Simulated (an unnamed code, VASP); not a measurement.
## NdN: VASP beside the unnamed code

One calculation is typed for both programs; each brings its own data sets and cutoff. How far apart do they land? The cell comes out of the VASP series on this material, whose earlier steps may have relaxed, scaled or displaced it; both programs get it as it stands.

Method: plane waves, with VASP 6.6.1 beside it; relaxation of cell and atoms at LDA, in the unnamed code.

In doubt: a part-filled 4f shell, where there is one, can sit in one of many states, so energies may not be the lowest and differences between runs may mislead; derivatives with an open 4f shell can jump between states, which bears on forces and vibrations.

## (1) Starting point

Symmetry: Fm-3m, No. 225, cubic system. Conventional cell: a = 4.935 Å, b = 4.935 Å, c = 4.935 Å, α = 90.00°, β = 90.00°, γ = 90.00°. Nearest to Nd lie 6 N at 2.47 Å. N has 6 Nd at 2.47 Å nearest. Farther neighbours and most contacts between anions are not listed.

## (2) VASP: relaxation of cell and atoms, LDA

The relaxed volume is the usual yardstick between codes: its relative difference is about their pressure difference at one cell divided by the bulk modulus.

Lines of VASP's logs that name or quote its potential files are left out.

INCAR reads:

```
SYSTEM = NdN
PREC = Accurate
ENCUT = 520
EDIFF = 1E-06
NELM = 100
ISMEAR = 0
SIGMA = 0.03
LREAL = .FALSE.
ALGO = Normal
GGA = CA
NBANDS = 16
ISPIN = 2
MAGMOM = 3 0
LMAXMIX = 6
LORBIT = 11
LWAVE = .FALSE.
LCHARG = .FALSE.
KPAR = 4
IBRION = 2
NSW = 50
ISIF = 3
EDIFFG = -0.01
```

POSCAR reads:

```
NdN
1.0
    0.0000000000      2.4676914973      2.4676914973
    2.4676914973      0.0000000000      2.4676914973
    2.4676914973      2.4676914973      0.0000000000
Nd N
1 1
Direct
    0.5000000000      0.5000000000      0.5000000000
    0.0000000000      0.0000000000      0.0000000000
```

KPOINTS reads:

```
Automatic mesh
0
Gamma
8 8 8
0 0 0
```

PAW data sets: Nd and N (PBE family, release 64).

Run with:

```
> mpirun -np 4 vasp_std
```

Numbers of over 12 decimals in the logs are rounded to 6 here.

The log of the run:

```text
[banner, memory and clock lines left out]
running    4 mpi-ranks, on    1 nodes
 distrk:  each k-point on    1 cores,    4 groups
 distr:  one band on    1 cores,    1 groups

 POSCAR found type information on POSCAR NdN
 POSCAR found :  2 types and       2 ions
|                                                                             |
|               ----> ADVICE to this user running VASP <----                  |
|                                                                             |
|     You enforced a specific xc type in the INCAR file but a different       |
|     [... a line on the potential file left out ...]
|     I HOPE YOU KNOW WHAT YOU ARE DOING!                                     |
|                                                                             |

 LDA part: xc-table for (Slater(with rela. corr.)+CA(PZ))
 , standard interpolation
 POSCAR, INCAR and KPOINTS ok, starting setup
 FFT: planning ... GRIDC
 FFT: planning ... GRID_SOFT
 FFT: planning ... GRID
 WAVECAR not read
 entering main loop
       N       E                     dE             d eps       ncg     rms          rms(c)
DAV:   1     0.112422554555E+03    0.11242E+03   -0.77936E+03  2184   0.325E+03
DAV:   2    -0.118593357074E+02   -0.12428E+03   -0.11385E+03  2888   0.367E+02
DAV:   3    -0.247807290474E+02   -0.12921E+02   -0.12719E+02  3184   0.155E+02
DAV:   4    -0.255297187711E+02   -0.74899E+00   -0.74667E+00  3024   0.194E+01
DAV:   5    -0.256308667587E+02   -0.10115E+00   -0.10104E+00  2672   0.579E+00    0.445E+01
DAV:   6    -0.583027453927E+02   -0.32672E+02   -0.26839E+02  3168   0.238E+02    0.934E+01
DAV:   7    -0.191548946644E+02    0.39148E+02   -0.16668E+02  3040   0.183E+02    0.457E+01
DAV:   8    -0.193527298355E+02   -0.19784E+00   -0.26955E+00  2816   0.157E+01    0.348E+01
DAV:   9    -0.190735424099E+02    0.27919E+00   -0.28431E+00  3560   0.234E+01    0.330E+01
DAV:  10    -0.190646488265E+02    0.88936E-02   -0.13187E-01  2992   0.547E+00    0.310E+01
DAV:  11    -0.190609469422E+02    0.37019E-02   -0.40823E-02  3408   0.393E+00    0.235E+01
DAV:  12    -0.190544618477E+02    0.64851E-02   -0.10623E-02  2984   0.146E+00    0.174E+01
DAV:  13    -0.190107493383E+02    0.43713E-01   -0.51886E-02  3552   0.407E+00    0.111E+01
DAV:  14    -0.189996923929E+02    0.11057E-01   -0.10192E-02  3416   0.236E+00    0.810E+00
DAV:  15    -0.189956556439E+02    0.40367E-02   -0.25898E-03  3624   0.815E-01    0.584E+00
DAV:  16    -0.189904948593E+02    0.51608E-02   -0.97584E-03  3584   0.169E+00    0.225E+00
DAV:  17    -0.189902103373E+02    0.28452E-03   -0.93163E-04  3408   0.417E-01    0.149E+00
DAV:  18    -0.189900131895E+02    0.19715E-03   -0.12083E-04  3552   0.213E-01    0.118E+00
DAV:  19    -0.189897815852E+02    0.23160E-03   -0.39357E-04  3552   0.318E-01    0.405E-01
DAV:  20    -0.189897240056E+02    0.57580E-04   -0.27573E-04  3584   0.307E-01    0.739E-02
DAV:  21    -0.189897237481E+02    0.25744E-06   -0.60419E-06  2664   0.250E-02
   1 F= -.18989724E+02 E0= -.18987200E+02  d E =-.189897E+02  mag=     2.9648
[...]
2 F= -.18989772E+02 E0= -.18987259E+02  d E =-.480177E-04  mag=     2.9648
[...]
3 F= -.18989781E+02 E0= -.18987262E+02  d E =-.567951E-04  mag=     2.9648
[...]
4 F= -.18989777E+02 E0= -.18987264E+02  d E =-.533334E-04  mag=     2.9648
 curvature:  -0.01 expect dE=-0.288E-05 dE for cont linesearch -0.288E-05
 ZBRENT: bisectioning
 opt :   0.8357  next Energy=   -18.989789 (dE=-0.652E-04)
 bond charge predicted
       N       E                     dE             d eps       ncg     rms          rms(c)
DAV:   1    -0.189897955871E+02   -0.17786E-04   -0.24076E-04  2208   0.368E-01    0.929E-02
DAV:   2    -0.189897988501E+02   -0.32630E-05   -0.28303E-04  3056   0.454E-01    0.975E-02
DAV:   3    -0.189897785812E+02    0.20269E-04   -0.90597E-05  3312   0.248E-01    0.223E-02
DAV:   4    -0.189897786615E+02   -0.80341E-07   -0.21491E-06  1608   0.178E-02
   5 F= -.18989779E+02 E0= -.18987262E+02  d E =-.549134E-04  mag=     2.9648
 curvature:  -0.06 expect dE=-0.706E-07 dE for cont linesearch -0.706E-07
 trial: gam= 0.00000 g(F)=  0.143E-59 g(S)=  0.120E-05 ort =-0.109E-04 (trialstep = 0.967E+00)
 search vector abs. value=  0.120E-05
 reached required accuracy - stopping structural energy minimisation
```

Hardware: 4 MPI ranks of Intel Xeon 6975P-C (Granite Rapids), shared host.

Parts of OUTCAR (step 2):

```text
ion  position               nearest neighbor table
   1  0.500  0.500  0.500-   2 2.47   2 2.47   2 2.47   2 2.47   2 2.47   2 2.47
   2  0.000  0.000  0.000-   1 2.47   1 2.47   1 2.47   1 2.47   1 2.47   1 2.47

  LATTYP: Found a face centered cubic cell.
 ALAT       =     4.9353829946

 Subroutine GETGRP returns: Found 48 space group operations
 (whereof 48 operations were pure point group operations)

The static configuration has the point symmetry O_h .

 Found     29 irreducible k-points:

   k-points           NKPTS =     29   k-points in BZ     NKDIM =     29   number of bands    NBANDS=     16

   dimension x,y,z NGX =    28 NGY =   28 NGZ =   28
   dimension x,y,z NGXF=    56 NGYF=   56 NGZF=   56

   ENCUT  =  520.0 eV  38.22 Ry    6.18 a.u.   6.49  6.49  6.49*2*pi/ulx,y,z

   NELECT =      19.0000    total number of electrons

 k-points in reciprocal lattice and weights: Automatic mesh
   0.00000000  0.00000000  0.00000000       0.002
   0.12500000  0.00000000  0.00000000       0.016
   0.25000000  0.00000000  0.00000000       0.016
   0.37500000  0.00000000  0.00000000       0.016
   0.50000000  0.00000000  0.00000000       0.008
   0.12500000  0.12500000  0.00000000       0.012
   0.25000000  0.12500000  0.00000000       0.047
   0.37500000  0.12500000  0.00000000       0.047
   0.50000000  0.12500000  0.00000000       0.047
[...]
-0.37500000  0.50000000  0.12500000       0.023
  -0.25000000  0.50000000  0.25000000       0.012

 average (electrostatic) potential at core
       1 -54.8465       2 -61.1115

 E-fermi :   6.1198

 spin component 1
 k-point     1 :       0.0000    0.0000    0.0000
  band No.  band energies     occupation
    ...
      5      -6.6763      1.00000
      6       4.3196      1.00000
      7       4.3196      1.00000
      8       4.3196      1.00000
      9       5.8003      1.00000
     10       6.2720      0.00000
     11       6.2720      0.00000
     12       6.2720      0.00000
     13       7.7562      0.00000
     14       7.7562      0.00000
    ...

 k-point     2 :       0.1250    0.0000    0.0000
  band No.  band energies     occupation
    ...
      5      -6.1886      1.00000
      6       3.9287      1.00000
      7       4.1339      1.00000
      8       4.1339      1.00000
      9       5.7816      1.00000
     10       6.1835      0.00134
     11       6.1835      0.00134
     12       6.2739      0.00000
     13       7.0625      0.00000
     14       7.1946      0.00000
    ...

 k-point     3 :       0.2500    0.0000    0.0000
  band No.  band energies     occupation
    ...
      7       3.6633      1.00000
      8       3.6633      1.00000
      9       5.8075      1.00000
     10       6.0406      0.99991
     11       6.0406      0.99991
     12       6.2786      0.00000
     13       6.5595      0.00000
     14       6.5994      0.00000
     15       6.5994      0.00000
     16       9.7112      0.00000

 k-point     4 :       0.3750    0.0000    0.0000
  band No.  band energies     occupation
    ...
      7       3.1996      1.00000
      8       3.1996      1.00000
      9       5.9273      1.00000
     10       5.9427      1.00000
     11       5.9427      1.00000
     12       6.2833      0.00000
     13       6.3301      0.00000
     14       6.3301      0.00000
     15       6.3979      0.00000
     16      10.6328      0.00000

 k-point     5 :       0.5000    0.0000    0.0000
  band No.  band energies     occupation
    ...
      7       3.0153      1.00000
      8       3.0153      1.00000
      9       5.9089      1.00000
     10       5.9089      1.00000
     11       5.9933      1.00000
     12       6.2608      0.00000
     13       6.2608      0.00000
     14       6.2853      0.00000
     15       6.3673      0.00000
     16      11.2448      0.00000

 k-point     6 :       0.1250    0.1250    0.0000
  band No.  band energies     occupation
    ...
      5      -6.1049      1.00000
      6       3.4981      1.00000
      7       4.3326      1.00000
      8       4.3326      1.00000
      9       5.7618      1.00000
     10       6.1866      0.00083
     11       6.1866      0.00083
     12       6.2132      0.00001
     13       6.8709      0.00000
     14       7.3792      0.00000
    ...

  Total        0.0040645      0.0040645      0.0040645      0.0000000     -0.0000000      0.0000000
  in kB        0.2171624      0.2171624      0.2171624      0.0000000     -0.0000000      0.0000000
  external PRESSURE =       0.2171624 kB  Pullay stress =       0.0000000 kB

  energy-cutoff  :      520.00
  volume of cell :       29.99
      direct lattice vectors                 reciprocal lattice vectors
    -0.000000000  2.465853314  2.465853314    -0.202769563  0.202769563  0.202769563
     2.465853314  0.000000000  2.465853314     0.202769563 -0.202769563  0.202769563
     2.465853314  2.465853314  0.000000000     0.202769563  0.202769563 -0.202769563

 POSITION                                       TOTAL-FORCE (eV/Angst)
 -----------------------------------------------------------------------------------
      2.46585      2.46585      2.46585        -0.000000     -0.000000     -0.000000
      0.00000      0.00000      0.00000         0.000000      0.000000      0.000000
 -----------------------------------------------------------------------------------
    total drift:                                0.000000      0.000000      0.000000

  FREE ENERGIE OF THE ION-ELECTRON SYSTEM (eV)
  ---------------------------------------------------
  free  energy   TOTEN  =       -18.9897786615 eV

  energy  without entropy=      -18.9847452022  energy(sigma->0) =      -18.98726193

 reached required accuracy - stopping structural energy minimisation

 total charge
# of ion       s       p       d       f       tot
--------------------------------------------------
    1        1.979   5.392   0.655   3.044  11.070
    2        1.254   2.374   0.000   0.000   3.628
--------------------------------------------------
tot          3.233   7.766   0.655   3.044  14.698

 magnetization (x)
# of ion       s       p       d       f       tot
--------------------------------------------------
    1       -0.005  -0.097   0.098   2.776   2.773
    2       -0.009  -0.153   0.000   0.000  -0.163
--------------------------------------------------
tot         -0.014  -0.251   0.098   2.776   2.610

[... 6 further parts left out ...]
```

CONTCAR:

```
NdN
   1.00000000000000
    -0.0000000000000000    2.4658533137592977    2.4658533137592977
     2.4658533137592977    0.0000000000000000    2.4658533137592977
     2.4658533137592977    2.4658533137592977    0.0000000000000000
  Nd              N
     1     1
Direct
     0.5000000000000000    0.5000000000000000    0.5000000000000000
     0.0000000000000000    0.0000000000000000    0.0000000000000000
```

Without U or exact exchange the f electrons of Nd come out too delocalised, which can shrink the cell and pin f bands at the Fermi level. The PAW data sets were made with PBE, a small mismatch for LDA.

[end of part 1 of 2]

[Lines on the potential files, build, host, timing and source positions are cut from VASP's logs without a mark.]

[Logs are printed without paths, hosts, clocks, repeated set-up lines and the standing remarks that a program may print on its own settings, such as how far it seeks lower states.]

[Hosts, paths, dates, database ids (printed as entryN), source tags and the programs' standing remarks are cut or masked in the printed files.]
